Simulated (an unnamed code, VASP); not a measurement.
# Cross-check of NiPS3 between VASP and the unnamed code, part 2 of 3

Wanted: the spread between two codes on one cell, functional and k mesh. The cell is taken from a series of VASP runs on this material, whose earlier steps may have relaxed, scaled or displaced it; both programs get it as it stands.

VASP 6.6.1 and the unnamed code.

So far: The structure; the unnamed code: relaxation of cell and atoms, PBEsol with D3(BJ), DFT+U.

In doubt: warnings of the run leave room for a lower electronic state, so energies may not be the lowest and differences between runs may mislead.

### 3. VASP: relaxation of cell and atoms, PBEsol with D3(BJ), DFT+U

Level of this step: PBEsol with D3(BJ), DFT+U (Ni d 4 eV), spin-polarised from a ferromagnetic start; plane waves and PAW (Ni, P, S) (VASP).

The same cell, functional, mesh and smearing now go to VASP, with its own data sets and cutoff.

Lines of VASP's logs that name or quote its potential files are left out.

INCAR

```
SYSTEM = NiPS3
PREC = Accurate
ENCUT = 400
EDIFF = 1E-06
NELM = 100
ISMEAR = 0
SIGMA = 0.05
LREAL = .FALSE.
ALGO = Normal
GGA = PS
IVDW = 12
NBANDS = 48
ISPIN = 2
MAGMOM = 1 1 0 0 0 0 0 0 0 0
LDAU = .TRUE.
LDAUTYPE = 2
LDAUL = 2 -1 -1
LDAUU = 4 0 0
LDAUJ = 0 0 0
LDAUPRINT = 1
LASPH = .TRUE.
LMAXMIX = 4
LORBIT = 11
LWAVE = .FALSE.
LCHARG = .FALSE.
KPAR = 8
IBRION = 2
NSW = 60
ISIF = 3
EDIFFG = -0.01
```

POSCAR

```
NiPS3
1.0
    2.8455955645     -4.9282173603     -0.0016828978
    2.8455955645      4.9282173603     -0.0016828978
   -1.8878334336      0.0000000000      6.0229634110
Ni P S
2 2 6
Direct
    0.3329483198      0.6670516802      0.0000000000
    0.6670516802      0.3329483198      0.0000000000
    0.0610074300      0.0610074300      0.1790558962
    0.9389925700      0.9389925700      0.8209441038
    0.0842750551      0.4338473891      0.2520101289
    0.5661526109      0.9157249449      0.7479898711
    0.2645260399      0.2645260399      0.7476977365
    0.7354739601      0.7354739601      0.2523022635
    0.4338473891      0.0842750551      0.2520101289
    0.9157249449      0.5661526109      0.7479898711
```

KPOINTS

```
Automatic mesh
0
Gamma
5 5 4
0 0 0
```

The projector-augmented-wave data sets are Ni, P and S (PBE family, release 64).

Run with:

```bash
> mpirun -np 8 vasp_std
```

Output:

```text
[banner, memory and clock lines left out]
running    8 mpi-ranks, on    1 nodes
 distrk:  each k-point on    1 cores,    8 groups
 distr:  one band on    1 cores,    1 groups

 POSCAR found type information on POSCAR NiP S
 POSCAR found :  3 types and      10 ions
|                                                                             |
|           W    W    AA    RRRRR   N    N  II  N    N   GGGG   !!!           |
|           W    W   A  A   R    R  NN   N  II  NN   N  G    G  !!!           |
|           W    W  A    A  R    R  N N  N  II  N N  N  G       !!!           |
|           W WW W  AAAAAA  RRRRR   N  N N  II  N  N N  G  GGG   !            |
|           WW  WW  A    A  R   R   N   NN  II  N   NN  G    G                |
|           W    W  A    A  R    R  N    N  II  N    N   GGGG   !!!           |
|                                                                             |
|     For optimal performance we recommend to set                             |
|       NCORE = 2 up to number-of-cores-per-socket                            |
|     NCORE specifies how many cores store one orbital (NPAR=cpu/NCORE).      |
|     This setting can greatly improve the performance of VASP for DFT.       |
|     The default, NCORE=1 might be grossly inefficient on modern             |
|     multi-core architectures or massively parallel machines. Do your        |
|     Unfortunately you need to use the default for GW and RPA                |
|     calculations (for HF NCORE is supported but not extensively tested      |
|     yet).                                                                   |
|                                                                             |

|                                                                             |
|               ----> ADVICE to this user running VASP <----                  |
|                                                                             |
|     You enforced a specific xc type in the INCAR file but a different       |
|     [... a line on the potential file left out ...]
|     I HOPE YOU KNOW WHAT YOU ARE DOING!                                     |
|                                                                             |

 LDA part: xc-table for (Slater+PW92), standard interpolation
 POSCAR, INCAR and KPOINTS ok, starting setup
 FFT: planning ... GRIDC
 FFT: planning ... GRID_SOFT
 FFT: planning ... GRID
 WAVECAR not read
 entering main loop
       N       E                     dE             d eps       ncg     rms          rms(c)
DAV:   1     0.444114734107E+03    0.44411E+03   -0.23694E+04  6336   0.110E+03
DAV:   2     0.496193553945E+01   -0.43915E+03   -0.41066E+03  6824   0.279E+02
DAV:   3    -0.474233676941E+02   -0.52385E+02   -0.50421E+02  7888   0.108E+02
DAV:   4    -0.492913749894E+02   -0.18680E+01   -0.18545E+01  7760   0.219E+01
DAV:   5    -0.493508164430E+02   -0.59441E-01   -0.59409E-01  8272   0.390E+00    0.303E+01
DAV:   6    -0.500328738787E+02   -0.68206E+00   -0.25976E+01  8040   0.780E+01    0.259E+01
DAV:   7    -0.488174249434E+02    0.12154E+01   -0.10097E+01  7808   0.614E+01    0.139E+01
DAV:   8    -0.494075403725E+02   -0.59012E+00   -0.16451E+00  9584   0.834E+00    0.654E+00
DAV:   9    -0.491495183394E+02    0.25802E+00   -0.62385E-01  8232   0.173E+01    0.155E+00
DAV:  10    -0.491808137248E+02   -0.31295E-01   -0.32804E-01  8792   0.356E+00    0.973E-01
DAV:  11    -0.491783274958E+02    0.24862E-02   -0.38490E-02  8928   0.253E+00    0.504E-01
DAV:  12    -0.491789424889E+02   -0.61499E-03   -0.52928E-03  8912   0.733E-01    0.233E-01
DAV:  13    -0.491793029901E+02   -0.36050E-03   -0.59126E-04  9608   0.255E-01    0.112E-01
DAV:  14    -0.491794529020E+02   -0.14991E-03   -0.27407E-04  8864   0.995E-02    0.638E-02
DAV:  15    -0.491794926181E+02   -0.39716E-04   -0.50818E-05  9144   0.146E-01    0.183E-02
DAV:  16    -0.491794987529E+02   -0.61347E-05   -0.34604E-05  7864   0.321E-02    0.107E-02
DAV:  17    -0.491794996223E+02   -0.86943E-06   -0.13189E-06  5376   0.821E-03
   1 F= -.52088892E+02 E0= -.52088892E+02  d E =-.520889E+02  mag=     3.9999
[... from here on, the cycles between the ionic steps are left out ...]
   5 F= -.52088963E+02 E0= -.52088963E+02  d E =-.712445E-04  mag=     4.0000
   6 F= -.52088965E+02 E0= -.52088965E+02  d E =-.732968E-04  mag=     4.0000
   7 F= -.52088963E+02 E0= -.52088963E+02  d E =-.713681E-04  mag=     4.0000
   8 F= -.52089026E+02 E0= -.52089026E+02  d E =-.625330E-04  mag=     4.0000
   9 F= -.52089074E+02 E0= -.52089074E+02  d E =-.110444E-03  mag=     4.0000
  10 F= -.52089099E+02 E0= -.52089099E+02  d E =-.247233E-04  mag=     4.0000
  11 F= -.52089124E+02 E0= -.52089124E+02  d E =-.501962E-04  mag=     4.0000
  12 F= -.52089123E+02 E0= -.52089123E+02  d E =-.494164E-04  mag=     4.0000
  13 F= -.52089114E+02 E0= -.52089114E+02  d E =-.405771E-04  mag=     4.0000
  14 F= -.52089121E+02 E0= -.52089121E+02  d E =-.473825E-04  mag=     4.0000
  15 F= -.52089122E+02 E0= -.52089122E+02  d E =-.484126E-04  mag=     4.0000
  16 F= -.52089130E+02 E0= -.52089130E+02  d E =-.734897E-05  mag=     4.0000
 ZBRENT: can't locate minimum, use default step
 trial-energy change:   -0.000007  1 .order   -0.000007   -0.000007   -0.000008
 step:   0.9102(harm=  0.9102)  dis= 0.00037  next Energy=   -52.089153 (dE=-0.311E-04)
 bond charge predicted
       N       E                     dE             d eps       ncg     rms          rms(c)
DAV:   1    -0.491717598598E+02   -0.60101E-03   -0.99806E-04  8032   0.213E-01    0.456E-02
DAV:   2    -0.491717468078E+02    0.13052E-04   -0.22687E-04  7880   0.261E-01    0.506E-02
DAV:   3    -0.491717348911E+02    0.11917E-04   -0.45009E-05  7824   0.149E-01    0.156E-02
DAV:   4    -0.491717332691E+02    0.16220E-05   -0.15487E-05  9560   0.369E-02    0.108E-02
DAV:   5    -0.491717319040E+02    0.13651E-05   -0.55121E-06  6544   0.329E-02    0.463E-03
DAV:   6    -0.491717315211E+02    0.38291E-06   -0.51289E-07  3704   0.560E-03
  17 F= -.52089141E+02 E0= -.52089141E+02  d E =-.191091E-04  mag=     4.0000
 curvature:  -0.73 expect dE=-0.141E-04 dE for cont linesearch -0.295E-06
 trial: gam= 0.35343 g(F)=  0.959E-05 g(S)=  0.957E-05 ort = 0.373E-05 (trialstep = 0.364E+00)
 search vector abs. value=  0.261E-04
 reached required accuracy - stopping structural energy minimisation
```

From OUTCAR (step 3):

```text
ion  position               nearest neighbor table
   1  0.333  0.667  0.000-   5 2.39   6 2.39   9 2.39  10 2.39   7 2.40   8 2.40
   2  0.667  0.333  0.000-   9 2.39  10 2.39   5 2.39   6 2.39   7 2.40   8 2.40
   3  0.061  0.061  0.179-   5 2.03   9 2.03   8 2.04   4 2.16
   4  0.939  0.939  0.821-   6 2.03  10 2.03   7 2.04   3 2.16
   5  0.084  0.434  0.252-   3 2.03   1 2.39   2 2.39
   6  0.566  0.916  0.748-   4 2.03   1 2.39   2 2.39
   7  0.265  0.265  0.748-   4 2.04   2 2.40   1 2.40
   8  0.735  0.735  0.252-   3 2.04   2 2.40   1 2.40
   9  0.434  0.084  0.252-   3 2.03   2 2.39   1 2.39
  10  0.916  0.566  0.748-   4 2.03   2 2.39   1 2.39

  LATTYP: Found a base centered monoclinic cell.
 ALAT       =     5.6911921243
 B/A-ratio  =     1.7318752390
 C/A-ratio  =     1.1090635601
 COS(beta)  =    -0.2996557246

 Subroutine GETGRP returns: Found  4 space group operations
 (whereof  4 operations were pure point group operations)

The static configuration has the point symmetry C_2h.

 Found     33 irreducible k-points:

   k-points           NKPTS =     33   k-points in BZ     NKDIM =     33   number of bands    NBANDS=     48

   dimension x,y,z NGX =    40 NGY =   40 NGZ =   42
   dimension x,y,z NGXF=    80 NGYF=   80 NGZF=   84

   ENCUT  =  400.0 eV  29.40 Ry    5.42 a.u.   9.28  9.28 10.29*2*pi/ulx,y,z

   NELECT =      66.0000    total number of electrons

 k-points in reciprocal lattice and weights: Automatic mesh
   0.00000000  0.00000000  0.00000000       0.010
   0.20000000  0.00000000 -0.00000000       0.040
   0.40000000  0.00000000 -0.00000000       0.040
   0.20000000  0.20000000 -0.00000000       0.020
   0.40000000  0.20000000 -0.00000000       0.040
  -0.40000000  0.20000000  0.00000000       0.040
  -0.20000000  0.20000000  0.00000000       0.020
   0.40000000  0.40000000 -0.00000000       0.020
  -0.40000000  0.40000000  0.00000000       0.020
[...]
0.40000000  0.40000000  0.50000000       0.020
  -0.40000000  0.40000000  0.50000000       0.020

 Edisp (eV)   -2.91797

atom =   1  type =  1  l = 2

 onsite density matrix

spin component  1

  0.9648  0.0216  0.0000 -0.0000 -0.0000
  0.0216  0.9870 -0.0000 -0.0000 -0.0000
  0.0000 -0.0000  0.9591 -0.0000 -0.0001
 -0.0000 -0.0000 -0.0000  0.9872 -0.0216
 -0.0000 -0.0000 -0.0001 -0.0216  0.9648

spin component  2

  0.7619 -0.2826  0.0000  0.0000  0.0000
 -0.2826  0.4993  0.0000  0.0000  0.0000
  0.0000  0.0000  0.9521 -0.0004  0.0001
  0.0000  0.0000 -0.0004  0.5039  0.2798
  0.0000  0.0000  0.0001  0.2798  0.7638

 occupancies and eigenvectors

  o =  0.3190  v =  0.0000  0.0000  0.0000  0.0000  0.0000  0.5379  0.8430 -0.0000 -0.0000 -0.0000      0.0000  0.0000  0.0000  0.0000  0.0000  0.0000  0.0000  0.0000  0.0000  0.0000
  o =  0.3253  v =  0.0000  0.0000  0.0000  0.0000  0.0000  0.0000 -0.0000 -0.0006 -0.8429  0.5380      0.0000  0.0000  0.0000  0.0000  0.0000  0.0000  0.0000  0.0000  0.0000  0.0000
  o =  0.9422  v =  0.0000  0.0000  0.0000  0.0000  0.0000 -0.8430  0.5379 -0.0000 -0.0000 -0.0000      0.0000  0.0000  0.0000  0.0000  0.0000  0.0000  0.0000  0.0000  0.0000  0.0000
  o =  0.9423  v =  0.0000  0.0000  0.0000  0.0000  0.0000  0.0000 -0.0000 -0.0094 -0.5380 -0.8429      0.0000  0.0000  0.0000  0.0000  0.0000  0.0000  0.0000  0.0000  0.0000  0.0000
  o =  0.9516  v = -0.8536  0.5210  0.0000 -0.0000 -0.0000  0.0000  0.0000  0.0000  0.0000  0.0000      0.0000  0.0000  0.0000  0.0000  0.0000  0.0000  0.0000  0.0000  0.0000  0.0000
  o =  0.9516  v =  0.0000  0.0000  0.0096  0.5191  0.8547  0.0000  0.0000  0.0000  0.0000  0.0000      0.0000  0.0000  0.0000  0.0000  0.0000  0.0000  0.0000  0.0000  0.0000  0.0000
  o =  0.9521  v =  0.0000  0.0000  0.0000  0.0000  0.0000  0.0000  0.0000  1.0000 -0.0056 -0.0076      0.0000  0.0000  0.0000  0.0000  0.0000  0.0000  0.0000  0.0000  0.0000  0.0000
[...]
o =  0.9516  v =  0.0000  0.0000  0.0096  0.5191  0.8547  0.0000  0.0000  0.0000  0.0000  0.0000      0.0000  0.0000  0.0000  0.0000  0.0000  0.0000  0.0000  0.0000  0.0000  0.0000
  o =  0.9521  v =  0.0000  0.0000  0.0000  0.0000  0.0000  0.0000  0.0000  1.0000 -0.0056 -0.0076      0.0000  0.0000  0.0000  0.0000  0.0000  0.0000  0.0000  0.0000  0.0000  0.0000
  o =  0.9591  v =  0.0000 -0.0000  1.0000 -0.0051 -0.0081  0.0000  0.0000  0.0000  0.0000  0.0000      0.0000  0.0000  0.0000  0.0000  0.0000  0.0000  0.0000  0.0000  0.0000  0.0000
  o =  1.0002  v = -0.5210 -0.8536 -0.0000  0.0000  0.0000  0.0000  0.0000  0.0000  0.0000  0.0000      0.0000  0.0000  0.0000  0.0000  0.0000  0.0000  0.0000  0.0000  0.0000  0.0000
  o =  1.0004  v =  0.0000 -0.0000 -0.0001 -0.8547  0.5191  0.0000  0.0000  0.0000  0.0000  0.0000      0.0000  0.0000  0.0000  0.0000  0.0000  0.0000  0.0000  0.0000  0.0000  0.0000

 average (electrostatic) potential at core
       1 -85.1334       2 -85.1334       3 -83.9310       4 -83.9310       5 -85.4405
       6 -85.4405       7 -85.4866       8 -85.4866       9 -85.4405      10 -85.4405

 E-fermi :   6.4854

 spin component 1
 k-point     1 :       0.0000    0.0000    0.0000
  band No.  band energies     occupation
    ...
     31       4.8451      1.00000
     32       5.1207      1.00000
     33       5.2505      1.00000
     34       5.8837      1.00000
     35       5.9502      1.00000
     36       8.7634      0.00000
     37       8.9967      0.00000
     38       9.2450      0.00000
     39       9.5426      0.00000
     40      10.1497      0.00000
    ...

 k-point     2 :       0.2000    0.0000   -0.0000
  band No.  band energies     occupation
    ...
     31       4.7189      1.00000
     32       5.1325      1.00000
     33       5.1699      1.00000
     34       5.3817      1.00000
     35       5.7270      1.00000
     36       9.0472      0.00000
     37       9.1822      0.00000
     38       9.5969      0.00000
     39       9.6574      0.00000
     40      10.0984      0.00000
    ...

 k-point     3 :       0.4000    0.0000   -0.0000
  band No.  band energies     occupation
    ...
     31       4.6467      1.00000
     32       4.9232      1.00000
     33       5.2953      1.00000
     34       5.5533      1.00000
     35       5.7908      1.00000
     36       8.7748      0.00000
     37       8.9341      0.00000
     38       9.3429      0.00000
     39       9.8145      0.00000
     40      10.1408      0.00000
    ...

 k-point     4 :       0.2000    0.2000   -0.0000
  band No.  band energies     occupation
    ...
     31       4.5329      1.00000
     32       5.0168      1.00000
     33       5.3453      1.00000
     34       5.4276      1.00000
     35       5.7006      1.00000
     36       8.5862      0.00000
     37       8.8663      0.00000
     38       9.5128      0.00000
     39       9.8212      0.00000
     40      10.1874      0.00000
    ...

 k-point     5 :       0.4000    0.2000   -0.0000
  band No.  band energies     occupation
    ...
     31       4.7740      1.00000
     32       5.0823      1.00000
     33       5.3518      1.00000
     34       5.5447      1.00000
     35       6.0458      1.00000
     36       8.1875      0.00000
     37       8.6031      0.00000
     38       9.2201      0.00000
     39       9.5398      0.00000
     40       9.6445      0.00000
    ...

 k-point     6 :      -0.4000    0.2000    0.0000
  band No.  band energies     occupation
    ...
     31       4.6278      1.00000
     32       4.9950      1.00000
     33       5.5252      1.00000
     34       5.6831      1.00000
     35       5.8153      1.00000
     36       8.5502      0.00000
     37       8.8587      0.00000
     38       9.4232      0.00000
     39       9.7113      0.00000
     40       9.8816      0.00000
    ...

 Edisp (eV)   -2.91741

  Total      -0.02964    -0.02876    -0.01628     0.00000     0.00000    -0.00258
  in kB      -0.28187    -0.27358    -0.15484     0.00000     0.00000    -0.02459
  external pressure =       -0.24 kB  Pullay stress =        0.00 kB

  energy-cutoff  :      400.00
  volume of cell :      168.45
      direct lattice vectors                 reciprocal lattice vectors
     2.845368512 -4.927406308 -0.002877534     0.175780079 -0.101473264  0.055290550
     2.845368512  4.927406308 -0.002877534     0.175780079  0.101473264  0.055290550
    -1.890206269  0.000000000  6.009356176     0.000168342  0.000000000  0.166460128

 POSITION                                       TOTAL-FORCE (eV/Angst)
 -----------------------------------------------------------------------------------
      2.84537      1.64638     -0.00288        -0.000000      0.000274     -0.000000
      2.84537     -1.64638     -0.00288        -0.000000     -0.000274      0.000000
      0.00987      0.00000      1.07800         0.001931      0.000000     -0.005351
      3.79066      0.00000      4.92560        -0.001931      0.000000      0.005351
      0.99939      1.72286      1.51570         0.001919     -0.001651      0.002830
      2.80114      1.72286      4.48790        -0.001919     -0.001651     -0.002830
      0.09101      0.00000      4.48916        -0.005399      0.000000     -0.002988
      3.70952      0.00000      1.51444         0.005399      0.000000      0.002988
      0.99939     -1.72286      1.51570         0.001919      0.001651      0.002830
      2.80114     -1.72286      4.48790        -0.001919      0.001651     -0.002830
 -----------------------------------------------------------------------------------
    total drift:                                0.000000      0.000000     -0.000000

  FREE ENERGIE OF THE ION-ELECTRON SYSTEM (eV)
  ---------------------------------------------------
  free  energy   TOTEN  =       -52.0891413413 eV

  energy  without entropy=      -52.0891413413  energy(sigma->0) =      -52.08914134

 reached required accuracy - stopping structural energy minimisation

 total charge
# of ion       s       p       d       tot
------------------------------------------
    1        0.389   0.458   8.317   9.164
    2        0.389   0.458   8.317   9.164
    3        0.994   1.445   0.000   2.439
    4        0.994   1.445   0.000   2.439
    5        1.357   2.342   0.000   3.698
    6        1.357   2.342   0.000   3.698
    7        1.354   2.345   0.000   3.699
    8        1.354   2.345   0.000   3.699
    9        1.357   2.342   0.000   3.698
   10        1.357   2.342   0.000   3.698
--------------------------------------------------
tot         10.901  17.861  16.634  45.396

 magnetization (x)
# of ion       s       p       d       tot
------------------------------------------
    1        0.002   0.002   1.382   1.386
    2        0.002   0.002   1.382   1.386
    3        0.001   0.010   0.000   0.011
    4        0.001   0.010   0.000   0.011
    5        0.011   0.106   0.000   0.117
    6        0.011   0.106   0.000   0.117
    7        0.012   0.106   0.000   0.118
    8        0.012   0.106   0.000   0.118
    9        0.011   0.106   0.000   0.117
   10        0.011   0.106   0.000   0.117
--------------------------------------------------
tot          0.077   0.659   2.764   3.500

[... 6 further parts left out ...]
```

CONTCAR:

```
NiPS3
   1.00000000000000
     2.8453685117079979   -4.9274063084953150   -0.0028775338640159
     2.8453685117079979    4.9274063084953150   -0.0028775338640159
    -1.8902062691642618    0.0000000000000000    6.0093561760338101
  Ni              P               S
     2     2     6
Direct
     0.3329366591477529    0.6670633408522473    0.0000000000000000
     0.6670633408522473    0.3329366591477529    0.0000000000000000
     0.0613380311705403    0.0613380311705403    0.1794464305582510
     0.9386619688294598    0.9386619688294598    0.8205535694417490
     0.0846527376969286    0.4343018922218536    0.2524713707726967
     0.5656981077781464    0.9153472623030715    0.7475286292273035
     0.2642063195039571    0.2642063195039571    0.7472822921572179
     0.7357936804960428    0.7357936804960428    0.2527177078427822
     0.4343018922218536    0.0846527376969286    0.2524713707726967
     0.9153472623030715    0.5656981077781464    0.7475286292273035
```

Experiment finds antiferromagnetic order in this phase (below 156 K, arxiv:2004.05403), so this ferromagnetic run describes another state. The run keeps the 4 symmetry operations of its start, so it cannot find a distortion of lower symmetry.

[end of part 2 of 3]

[Lines on the potential files, build, host, timing and source positions are cut from VASP's logs without a mark.]

[Logs are printed without paths, hosts, clocks, repeated set-up lines and the standing remarks that a program may print on its own settings, such as how far it seeks lower states.]

[Hosts, paths, dates, database ids (printed as entryN), source tags and the programs' standing remarks are cut or masked in the printed files.]
